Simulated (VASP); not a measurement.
# SrCo2As2 (I4/mmm) in VASP: electric field gradients with PBEsol

Aim: the electric field gradients of SrCo2As2 with PBEsol.

Program: VASP 6.6.1. These are calculated values, not measurements. Logs are shortened: lines on timing, memory, paths and dates and some standing lists are left out, and cuts for length are marked.

## (1) The structure

It takes space group I4/mmm (No. 139, tetragonal). The conventional cell has a = 3.982 Å, b = 3.982 Å, c = 11.449 Å, α = 90.00°, β = 90.00°, γ = 90.00°. Sr (site symmetry 4/mmm) has 8 As at 3.29 Å and 8 Co at 3.49 Å as nearest neighbours. Around Co (site symmetry -4m2) lie 4 As at 2.30 Å. Around As (site symmetry 4mm) lie 4 Co at 2.30 Å.

The cell is a database's computed one.

## (2) Electric field gradients, PBEsol, collinear spin, typed start

INCAR reads:

```
SYSTEM = SrCo2As2
ALGO = Normal ; EDIFF = 1E-8
ENCUT = 520 ; GGA = PS
ISIF = 2 ; ISMEAR = -1
ISPIN = 2 ; LASPH = .TRUE.
LCHARG = .FALSE. ; LEFG = .TRUE.
LMAXMIX = 4 ; LORBIT = 11
LREAL = .FALSE. ; LWAVE = .FALSE.
MAGMOM = 0 1.5 1.5 0 0 ; NBANDS = 31
NELM = 150 ; PREC = Accurate
SIGMA = 0.05
```

KPOINTS reads:

```
k-points
0
G
  12 12 12
  0 0 0
```

POSCAR reads:

```
SrCo2As2
1.0
   -1.9907572976      1.9907572976      5.7243631815
    1.9907572976     -1.9907572976      5.7243631815
    1.9907572976      1.9907572976     -5.7243631815
Sr Co As
1 2 2
Direct
    0.0000000000      0.0000000000      0.0000000000
    0.7500000000      0.2500000000      0.5000000000
    0.2500000000      0.7500000000      0.5000000000
    0.3513547100      0.3513547100      0.0000000000
    0.6486452900      0.6486452900      0.0000000000
```

Potentials or basis: VASP PAW PBE potentials, release 64 (Sr_sv, Co, As).

The run is started by

```console
$ cat potpaw_PBE.64/Sr_sv/POTCAR potpaw_PBE.64/Co/POTCAR potpaw_PBE.64/As/POTCAR > POTCAR
$ mpirun -np 1 vasp_std > vasp.out
```

OUTCAR:

```text
SYSTEM = SrCo2As2
   EDIFF = 1E-8
   ENCUT = 520
   GGA = PS
   ISIF = 2
   ISMEAR = -1
   ISPIN = 2
   LASPH = .TRUE.
   LORBIT = 11
   LREAL = .FALSE.
   NELM = 150
   PREC = Accurate

 ion  position               nearest neighbor table
   1  0.000  0.000  0.000-   5 3.29   5 3.29   5 3.29   4 3.29   5 3.29   4 3.29   4 3.29   4 3.29
                             2 3.49   3 3.49   2 3.49   3 3.49   2 3.49   2 3.49   3 3.49   3 3.49
   2  0.750  0.250  0.500-   4 2.30   5 2.30   4 2.30   5 2.30   3 2.82   3 2.82   3 2.82   3 2.82
                             1 3.49   1 3.49   1 3.49   1 3.49
   3  0.250  0.750  0.500-   4 2.30   5 2.30   4 2.30   5 2.30   2 2.82   2 2.82   2 2.82   2 2.82
                             1 3.49   1 3.49   1 3.49   1 3.49
   4  0.351  0.351  0.000-   3 2.30   2 2.30   2 2.30   3 2.30   1 3.29   1 3.29   1 3.29   1 3.29
                             1 4.02
   5  0.649  0.649  0.000-   3 2.30   2 2.30   2 2.30   3 2.30   1 3.29   1 3.29   1 3.29   1 3.29
                             1 4.02

  LATTYP: Found a body centered tetragonal cell.
 ALAT       =     3.9815145952
 C/A-ratio  =     2.8754701482

  Lattice vectors:

 A1 = (  -1.9907572976,   1.9907572976,   5.7243631815)
 A2 = (   1.9907572976,  -1.9907572976,   5.7243631815)
 A3 = (   1.9907572976,   1.9907572976,  -5.7243631815)

Analysis of symmetry for initial positions (statically):
=====================================================================
 Subroutine PRICEL returns:
 Original cell was already a primitive cell.

 Routine SETGRP: Setting up the symmetry group for a
 body centered tetragonal supercell.

 Subroutine GETGRP returns: Found 16 space group operations
 (whereof 16 operations were pure point group operations)
 out of a pool of 16 trial point group operations.

The static configuration has the point symmetry D_4h.

Analysis of symmetry for dynamics (positions and initial velocities):
=====================================================================
 Subroutine PRICEL returns:
 Original cell was already a primitive cell.

 Routine SETGRP: Setting up the symmetry group for a
 body centered tetragonal supercell.

 Subroutine GETGRP returns: Found 16 space group operations
 (whereof 16 operations were pure point group operations)
[... 1823 lines left out ...]
  Total       -1.4767344     -1.4767344     -0.8646197      0.0000000      0.0000000      0.0000000
  in kB      -26.0728902    -26.0728902    -15.2655315      0.0000000      0.0000000      0.0000000
  external PRESSURE =     -22.4704373 kB  Pullay stress =       0.0000000 kB

 VOLUME and BASIS-vectors are now :
 -----------------------------------------------------------------------------
  energy-cutoff  :      520.00
  volume of cell :       90.75
      direct lattice vectors                 reciprocal lattice vectors
    -1.990757298  1.990757298  5.724363182     0.000000000  0.251160702  0.087345960
     1.990757298 -1.990757298  5.724363182     0.251160702  0.000000000  0.087345960
     1.990757298  1.990757298 -5.724363182     0.251160702  0.251160702  0.000000000

 POSITION                                       TOTAL-FORCE (eV/Angst)
 -----------------------------------------------------------------------------------
      0.00000      0.00000      0.00000         0.000000      0.000000     -0.000000
      0.00000      1.99076      2.86218         0.000000      0.000000      0.000000
      1.99076      0.00000      2.86218         0.000000      0.000000      0.000000
      0.00000      0.00000      4.02256         0.000000      0.000000      0.279838
      0.00000      0.00000      7.42616        -0.000000     -0.000000     -0.279838
 -----------------------------------------------------------------------------------
    total drift:                                0.000000     -0.000000      0.000000

  FREE ENERGIE OF THE ION-ELECTRON SYSTEM (eV)
  ---------------------------------------------------
  free  energy   TOTEN  =       -30.7452841916 eV

  energy  without entropy=      -30.7203061905  energy(sigma->0) =      -30.73279519

 Electric field gradients (V/A^2)
---------------------------------------------------------------------
 ion       V_xx      V_yy      V_zz      V_xy      V_xz      V_yz
---------------------------------------------------------------------
   1      11.845    11.845   -23.690     0.000     0.000     0.000
   2       6.793     6.793   -13.586     0.002     0.002     0.002
   3       6.793     6.793   -13.586     0.002     0.002     0.002
   4     -18.170   -18.170    36.341    -0.000    -0.000    -0.000
   5     -18.170   -18.170    36.341    -0.000    -0.000    -0.000
---------------------------------------------------------------------

 Electric field gradients after diagonalization (V/A^2)
 (convention: |V_zz| > |V_xx| > |V_yy|)
----------------------------------------------------------------------
 ion       V_xx      V_yy      V_zz     asymmetry (V_yy - V_xx)/ V_zz
----------------------------------------------------------------------
   1      11.845    11.845   -23.690       0.000
   2       6.795     6.791   -13.586       0.000
   3       6.795     6.791   -13.586       0.000
   4     -18.170   -18.170    36.341       0.000
   5     -18.170   -18.170    36.341       0.000
----------------------------------------------------------------------

           NMR quadrupolar parameters

 Cq : quadrupolar parameter    Cq=e*Q*V_zz/h
 eta: asymmetry parameters     (V_yy - V_xx)/ V_zz
 Q  : nuclear electric quadrupole moment in mb (millibarn)
----------------------------------------------------------------------
 ion       Cq(MHz)       eta       Q (mb)
----------------------------------------------------------------------
   1      -0.057       0.000       1.000
   2      -0.033       0.000       1.000
   3      -0.033       0.000       1.000
   4       0.088       0.000       1.000
   5       0.088       0.000       1.000
----------------------------------------------------------------------

 total charge

# of ion       s       p       d       tot
------------------------------------------
    1        2.005   5.745   0.237   7.987
    2        0.423   0.487   7.480   8.389
    3        0.423   0.487   7.480   8.389
    4        1.212   1.564   0.086   2.862
    5        1.212   1.564   0.086   2.862
--------------------------------------------------
tot          5.276   9.846  15.368  30.490

 magnetization (x)

# of ion       s       p       d       tot
------------------------------------------
    1        0.001   0.002   0.007   0.010
    2        0.010   0.001   0.533   0.544
    3        0.010   0.001   0.533   0.544
    4        0.001   0.000  -0.002  -0.001
    5        0.001   0.000  -0.002  -0.001
--------------------------------------------------
tot          0.023   0.004   1.068   1.096
```

stdout:

```text
POSCAR found type information on POSCAR SrCoAs
 POSCAR found :  3 types and       5 ions
 scaLAPACK will be used
 -----------------------------------------------------------------------------
|                                                                             |
|                                                                             |
|     You enforced a specific xc type in the INCAR file but a different       |
|     I HOPE YOU KNOW WHAT YOU ARE DOING!                                     |
|                                                                             |
 -----------------------------------------------------------------------------

 LDA part: xc-table for (Slater+PW92), standard interpolation
 POSCAR, INCAR and KPOINTS ok, starting setup
 FFT: planning ... GRIDC
 FFT: planning ... GRID_SOFT
 FFT: planning ... GRID
 WAVECAR not read
 entering main loop
ion   1

ion   2

ion   3

ion   4

ion   5
```

Wall time 37 min (1 thread of AMD EPYC 7R13 (Zen 3), shared host); peak memory 0.89 GiB.

Results:

```yaml
Free_energy: -30.7453 eV
Pressure: -2.2 GPa
Largest_force: 0.280 eV/Å
Band_gap_on_the_k_mesh: none (metal or under the smearing width)
Net_moment: 1.12 μB per cell
Site_moments: Sr +0.01; Co +0.54; As -0.00 μB
Valence_electrons_inside_the_program's_atomic_spheres: Sr 7.99; Co 8.39; As 2.86
```

Forces in eV/Å, atoms in the order of the input:
```
Sr   0.000  0.000  0.000
Co   0.000  0.000  0.000
Co   0.000  0.000  0.000
As   0.000  0.000  0.280
As   0.000  0.000 -0.280
```

Stress tensor (GPa, compression positive):
```
-2.61  0.00  0.00
 0.00 -2.61  0.00
 0.00  0.00 -1.53
```

Electric field gradients, principal values (V/Å²):
| atom | Vxx | Vyy | Vzz |
| --- | --- | --- | --- |
| 1 Sr | 11.845 | 11.845 | -23.690 |
| 2 Co | 6.791 | 6.795 | -13.586 |
| 3 Co | 6.791 | 6.795 | -13.586 |
| 4 As | -18.170 | -18.170 | 36.341 |
| 5 As | -18.170 | -18.170 | 36.341 |

Caveat: the PAW data sets were made with another functional, which shifts forces and pressure a little.
